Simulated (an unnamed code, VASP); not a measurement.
# BeS: VASP beside the unnamed code

Aim: how closely do two programs agree when they are given the same cell, functional and k mesh? The cell is taken from a series of VASP runs on this material, whose earlier steps may have relaxed, scaled or displaced it; both programs get it as it stands.

Main program and level: unnamed code; plane waves, with VASP 6.6.1 beside it; band structure at r2SCAN-EpsX with an exact-exchange share of 0.187.

## (1) The starting structure

It takes space group F-43m (No. 216, cubic). Conventional cell: a = 4.870 Å, b = 4.870 Å, c = 4.870 Å, α = 90.00°, β = 90.00°, γ = 90.00°. Nearest to S lie 4 Be at 2.11 Å. Be has 4 S at 2.11 Å nearest. Farther neighbours and most contacts between anions are not listed.

## (2) the unnamed code: band structure, r2SCAN-EpsX with an exact-exchange share of 0.187

The unnamed code runs on its default PAW (the set named soft_2) files.

Levels along a path test the potential and the projectors away from the mesh points.

Input file input.yaml:

```yaml
crystal:
  lattice:
    - [0.0, 2.4351516489, 2.4351516489]
    - [2.4351516489, 0.0, 2.4351516489]
    - [2.4351516489, 2.4351516489, 0.0]
  atoms:
    - { symbol: S, position: [0.25, 0.25, 0.25] }
    - { symbol: Be, position: [0.0, 0.0, 0.0] }
hamiltonian:
  xc: { exchange: r2scan, correlation: r2scan, exx: { coeff: 0.187 } }
  pseudopotentials: { kind: paw }
kpoints:
  mp_grid: { grid: [5, 5, 5] }
  band_path:
    path:
      - [0.0, 0.0, 0.0]
      - [0.5, 0.0, 0.5]
      - [0.5, 0.22222, 0.72222]
      - [0.40278, 0.34722, 0.75]
      - [0.125, 0.125, 0.25]
      - [0.27778, 0.27778, 0.27778]
      - [0.55556, 0.38889, 0.55556]
      - [0.58333, 0.25, 0.66667]
      - [0.5, 0.30556, 0.69444]
      - [0.48611, 0.48611, 0.52778]
      - [0.625, 0.25, 0.625]
      - [0.5, 0.0, 0.5]
    npoints: 1
scf:
  occupations: { method: gaussian, width: 0.03 }
  n_extra_bands: 7
output:
  forces: true
  stress: true
  eigenvalues: true
  write_density: true
  write_potential: true
  elf: true
  volumetric_format: npy
```

The run is started by

```bash
> dft run input.yaml --threads 4 --pin off --max-ram 9216MiB --backend cpu --events-out ev --progress --plain --runs-dir out
```

Numbers of over 12 decimals in the logs are rounded to 6 here.

The log of the run:

```text
Warning: output.stress: scf.convergence.dr2_threshold = 1e-7 eV (the SCF's general default) is looser than the 2e-10 eV advised for a printed stress (1e-10 eV for each atom of the cell: 2). What an SCF threshold leaves in a stress goes as its square root, and in the free energy as the threshold itself, and one threshold admits the most on a small cell: [figures from the program's tests cut] Set scf.convergence.dr2_threshold to 2e-10 eV or tighter. The threshold is an SCF's pass mark: one that does not reach it within its budget of iterations ends unconverged, or closes short of it on a stop that the run arms, and scf.convergence.dr2_threshold's page says what that costs each kind of run
Warning: output.stress: scf.exx.energy_threshold = 1e-6 eV is looser than the 2e-8 eV advised for a stress under a hybrid functional (1e-8 eV for each atom of the cell: 2). Every SCF of the exchange loop can meet its threshold on dr2 while the loop round them stops early: no threshold on dr2 bounds what that leaves in the stress. Set scf.exx.energy_threshold to 2e-8 eV or tighter. The threshold is the loop's pass mark: a loop that does not reach it within its budget of cycles ends unconverged, and scf.exx.energy_threshold's page has the law
scf.n_extra_bands = 7 over 4 filled bands (N_el = 8.0): the run solves 11 bands
Engine: dft, aarch64-unknown-linux-gnu
Pseudopotentials: kind: paw
Pseudopotential: S, paw, valence charge 6, recommended cutoff 500 eV (meta_gga), S.paw
Pseudopotential: Be, paw, valence charge 2, recommended cutoff 500 eV (meta_gga), Be.paw
Functional definition: unnamed
  parameter a_1 = 0.187
  exchange = (1 - a_1)*r2scan_x + a_1*exact_x
  correlation = r2scan_c
Crystal: 2 atoms, lattice volume = 28.881 Å³
Basis set: ecut = 500 eV, 725 PW (Γ), exchange–correlation on 108×108×108 points (64 copies of the dense FFT grid, shifted against one another)
Bands: 11, of which v1, the nominal top of the filled ones, is band 4 counted from 1 (3 counted from 0)
Symmetry: 24 space group operations
Space group: F-43m (ITA 216), of the structure as read, at distance tolerance 3.1e-5 Å
k-points: 10 of 125 (time reversal used)
Non-local potential: S, projectors of the file, l = 0: 2, l = 1: 2, l = 2: 2
Non-local potential: Be, projectors of the file, l = 0: 2, l = 1: 2, l = 2: 1
PAW form: soft (Blöchl's): semilocal exchange-correlation on the pseudo side does not see the compensation charge
PAW frozen core: S, regenerated for the run's functional, and the local potential with it (the file was generated under x = pbe(κ = 0.804, μ = 0.219515), c = pbe(β = 0.066725))
PAW frozen core: Be, regenerated for the run's functional, and the local potential with it (the file was generated under x = pbe(κ = 0.804, μ = 0.219515), c = pbe(β = 0.066725))
PAW one-centre angular grid: S, 302 points (default); XC on 160 Gauss nodes
PAW one-centre angular grid: Be, 302 points (default); XC on 255 of its mesh's 2635 points in the sphere
Initial density: superposition of atomic densities (neutral atoms: chi_scale 0, normalization atom), corrected by the library's trained network
Initial wavefunctions: pseudopotential atomic-orbital guess
Functional: x = r2scan, c = r2scan; τ floored in thin density (d = 2e-4 eV/Å³), warm-up for x = 0.813 r2scan + 0.187 exact, c = r2scan; τ floored in thin density (d = 2e-4 eV/Å³)
SCF iter   1: F=—  HF=-1001.509415 eV  |F-HF|=—  |Δ(HF+E_count)|=         —  Δρ=4.78e-3  dr2=4.97e-3  dr2_τ=2.90e-2  ethr=1.77e-3  ⟨swp⟩=7.3  Hψ=565  notcnv=0
preconditioner: auto → none  [insulator: Δε(μ)=3.798 eV  Ē_g=16.532 eV  σ=0.030 eV  W_gap=1.00  n_scr=0 (ndim 8)  ℏωp=19.5 eV  f_vac=0.000  D(μ)=0.00/eV (n_scr^D=0)]
SCF iter   2: F=—  HF=-1001.583191 eV  |F-HF|=—  |Δ(HF+E_count)|=   7.38e-2  Δρ=3.18e-3  dr2=2.43e-3  dr2_τ=2.87e-5  ethr=6.22e-5  ⟨swp⟩=4.4  Hψ=356  notcnv=0  defer=2
SCF iter   3: F=—  HF=-1001.584047 eV  |F-HF|=—  |Δ(HF+E_count)|=   8.56e-4  Δρ=2.29e-3  dr2=2.26e-3  dr2_τ=8.46e-5  ethr=3.04e-5  ⟨swp⟩=3.7  Hψ=299  notcnv=0  defer=1
SCF iter   4: F=-1001.583651 eV  HF=-1001.583732 eV  |F-HF|=8.19e-5  |Δ(HF+E_count)|=   3.15e-4  Δρ=7.32e-4  dr2=2.33e-4  dr2_τ=4.00e-6  ethr=2.82e-5  ⟨swp⟩=2.1  Hψ=211  notcnv=0  defer=1
SCF 1 stopped early in 4 iterations: F = -1001.583651 eV  dr2 = 2.33e-4
  greatest PAW one-centre occupation: 0.868 electrons in one spin orbital (limit 2), on the S atom at site 0 (counted from 0), in its partial waves of l = 0
Initial density: handed on by an earlier stage of this run
Initial wavefunctions: those handed on with the density
Functional: x = 0.813 r2scan + 0.187 exact, c = r2scan; τ floored in thin density (d = 2e-4 eV/Å³)
Frozen-core exchange: fock
SCF iter   1: F=—  HF=-1001.471968 eV  |F-HF|=—  |Δ(HF+E_count)|=         —  Δρ=9.93e-4  dr2=2.54e-4  dr2_τ=6.20e-5  ethr=2.92e-5  ⟨swp⟩=5.2  Hψ=433  notcnv=0
preconditioner: auto → none  [insulator: Δε(μ)=4.993 eV  Ē_g=18.230 eV  σ=0.030 eV  W_gap=1.00  n_scr=0 (ndim 8)  ℏωp=19.5 eV  f_vac=0.000  D(μ)=0.00/eV (n_scr^D=0)]
SCF iter   2: F=—  HF=-1001.471901 eV  |F-HF|=—  |Δ(HF+E_count)|=   6.63e-5  Δρ=6.07e-4  dr2=1.68e-4  dr2_τ=1.81e-6  ethr=2.88e-6  ⟨swp⟩=2.0  Hψ=150  notcnv=0
SCF iter   3: F=—  HF=-1001.471906 eV  |F-HF|=—  |Δ(HF+E_count)|=   4.08e-6  Δρ=2.95e-4  dr2=5.85e-5  dr2_τ=6.77e-7  ethr=1.81e-6  ⟨swp⟩=3.0  Hψ=184  notcnv=0
SCF iter   4: F=—  HF=-1001.472241 eV  |F-HF|=—  |Δ(HF+E_count)|=   3.35e-4  Δρ=2.45e-4  dr2=2.17e-5  dr2_τ=4.18e-7  ethr=3.96e-7  ⟨swp⟩=3.1  Hψ=188  notcnv=0
SCF iter   5: F=—  HF=-1001.472238 eV  |F-HF|=—  |Δ(HF+E_count)|=   3.36e-6  Δρ=1.05e-4  dr2=4.75e-6  dr2_τ=4.14e-8  ethr=2.66e-7  ⟨swp⟩=2.1  Hψ=152  notcnv=0  defer=1
iter 6 solved again at ethr=2.32e-9 eV; its pass at ethr=5.38e-8 eV (dr2=1.86e-7 eV) is discarded
SCF iter   6: F=—  HF=-1001.472237 eV  |F-HF|=—  |Δ(HF+E_count)|=   3.04e-7  Δρ=2.21e-5  dr2=4.92e-7  dr2_τ=1.16e-9  ethr=2.32e-9  ⟨swp⟩=3.5  Hψ=417  notcnv=0  defer=1
SCF iter   7: F=-1001.472240 eV  HF=-1001.472240 eV  |F-HF|=9.44e-9  |Δ(HF+E_count)|=   2.79e-6  Δρ=1.85e-5  dr2=6.15e-8  dr2_τ=1.35e-9  ethr=2.26e-9  ⟨swp⟩=3.3  Hψ=203  notcnv=0  defer=2
SCF 2 converged in 7 iterations: F = -1001.472240 eV  dr2 = 6.15e-8
hybrid outer 1: dexx = +3.308e-4 eV, tail = 3.91e-7 eV
Frozen-core exchange: fock
SCF iter   1: F=—  HF=-1001.472249 eV  |F-HF|=—  |Δ(HF+E_count)|=         —  Δρ=2.15e-5  dr2=8.21e-8  dr2_τ=3.42e-9  ethr=2.44e-8  ⟨swp⟩=5.1  Hψ=319  notcnv=0
preconditioner: auto → none  [insulator: Δε(μ)=5.014 eV  Ē_g=18.237 eV  σ=0.030 eV  W_gap=1.00  n_scr=0 (ndim 8)  ℏωp=19.5 eV  f_vac=0.000  D(μ)=0.00/eV (n_scr^D=0)]
SCF iter   2: F=—  HF=-1001.472249 eV  |F-HF|=—  |Δ(HF+E_count)|=   1.21e-8  Δρ=9.64e-6  dr2=1.28e-8  dr2_τ=5.18e-10  ethr=9.34e-10  ⟨swp⟩=2.0  Hψ=150  notcnv=0
SCF iter   3: F=-1001.472249 eV  HF=-1001.472249 eV  |F-HF|=1.25e-10  |Δ(HF+E_count)|=   1.73e-9  Δρ=1.24e-6  dr2=4.90e-10  dr2_τ=1.63e-11  ethr=1.57e-10  ⟨swp⟩=2.0  Hψ=150  notcnv=0
SCF 3 converged in 3 iterations: F = -1001.472249 eV  dr2 = 4.90e-10
  Residual-converged pass: ⟨swp⟩=3.0  Hψ=179  notcnv=0  max |occ|·‖R‖ = 2.3e-6 eV (tolerance 2.4e-6 eV)  dr2=5.08e-10  dr2_τ=1.93e-11  dr2_onsite=8.57e-12  max |Δocc| = 0.0e0
hybrid outer 2: dexx = +3.128e-9 eV, tail = 1.08e-9 eV, Δε = 1.72e-4 eV (about 1.03e-5 eV left of the loop's levels)
NSCF: frozen V_eff on 12 k-points
hybrid SCF converged: 2 outer / 10 inner (+4 warm-up), last move |dexx| = 3.13e-9 eV, tail = 1.08e-9 eV
Stability not checked: this state was not tested for a lower state beside it, because the functional holds exact exchange (a hybrid, or Hartree-Fock), whose exchange loop this test does not read (fock_operator; see scf.lower_state_search)
Free energy (F): -1001.472249 eV
Frozen-core exchange: fock
Harris-Foulkes:  -1001.472249 eV  (|F-HF|=1.25e-10)
Internal energy: -1001.472249 eV  (E = F + TS)
E sigma→0 (E₀):  -1001.472249 eV
Fermi energy:    6.813178 eV
--- Per-component energies (eV) ---
  E_band       = -10.711292
  E_kinetic    = 127.781675
  E_local      = -116.599346  (includes V_loc(G=0)·N_el)
  E_nonlocal   = 32.231375
  E_hartree    = 36.316787
  E_xc         = -92.478054
  E_vxc        = -96.527986  (∫ρ·V_xc dr)
  E_exx        = -13.137948  (= α·E_x^exact, valence–valence)
  E_paw        = -675.856180  (= ΣΔE_a)
  E_vpaw       = -7.699760  (= ΣTr[D̂ρ^β])
  E_aug_tail   = 0.000001  (compensation charges beyond the density's cutoff)
  E_vtau       = 3.744950  (kinetic-family band-sum trace: ∫τ·v_τ [+ j·A + Jᵃ·Aᵃ] dr)
  E_ewald      = -299.566332
  E_core_change = -0.164228  (= ΣΔE_core)
  E_smearing   = -0.000000  (= −TS)
  E_closure    = -0.000000  (closes the sum)
  Σ components = -1001.472249   (vs F -1001.472249, Δ=-1.14e-13)
--- Forces (eV/Å), atoms counted from 1 ---
  atom   1  S      0.00000000    -0.00000000     0.00000000
  atom   2  Be     0.00000000     0.00000000    -0.00000000
  max |Σ_I F_I| component: 3.02e-16 eV/Å
--- Stress (GPa, compression-positive) ---
       -0.633014      -0.000000      -0.000000
        0.000000      -0.633014       0.000000
       -0.000000       0.000000      -0.633014
  P = ⅓ Tr σ = -0.6330 GPa (-6.330 kbar)
--- Band table (eV; the first three rows and the last of 10) ---
  k-point 0: bands = [-10.8134, 4.3063, 4.3063, 4.3063, 11.8334, 11.8334, 11.8334, 12.0410, ... 3 higher]
  k-point 1: bands = [-10.3329, 1.6668, 3.8495, 3.8495, 11.6999, 12.6019, 12.6019, 14.7481, ... 3 higher]
  k-point 2: bands = [-9.2959, -1.4760, 3.2802, 3.2802, 11.5744, 12.7898, 12.7898, 17.3623, ... 3 higher]
  k-point 9: bands = [-8.6142, -0.6718, 0.4963, 1.5412, 12.0698, 13.3715, 14.4255, 17.7610, ... 3 higher]
```

Run time: 14 s. Hardware: 4 threads of Arm Neoverse V1, shared host; peak memory 0.64 GiB; 51 s of CPU time.

Reading the cycles: dr2 is the Hartree energy of the density residual (eV), the measure of convergence; HF is the Harris–Foulkes estimate of the energy, which meets the free energy F at convergence.

(Part 1 of 2 ends here.)

[Lines on the potential files, build, host, timing and source positions are cut from VASP's logs without a mark.]

[Logs are printed without paths, hosts, clocks, repeated set-up lines and the standing remarks that a program may print on its own settings, such as how far it seeks lower states.]

[Hosts, paths, dates, database ids (printed as entryN), source tags and the programs' standing remarks are cut or masked in the printed files.]
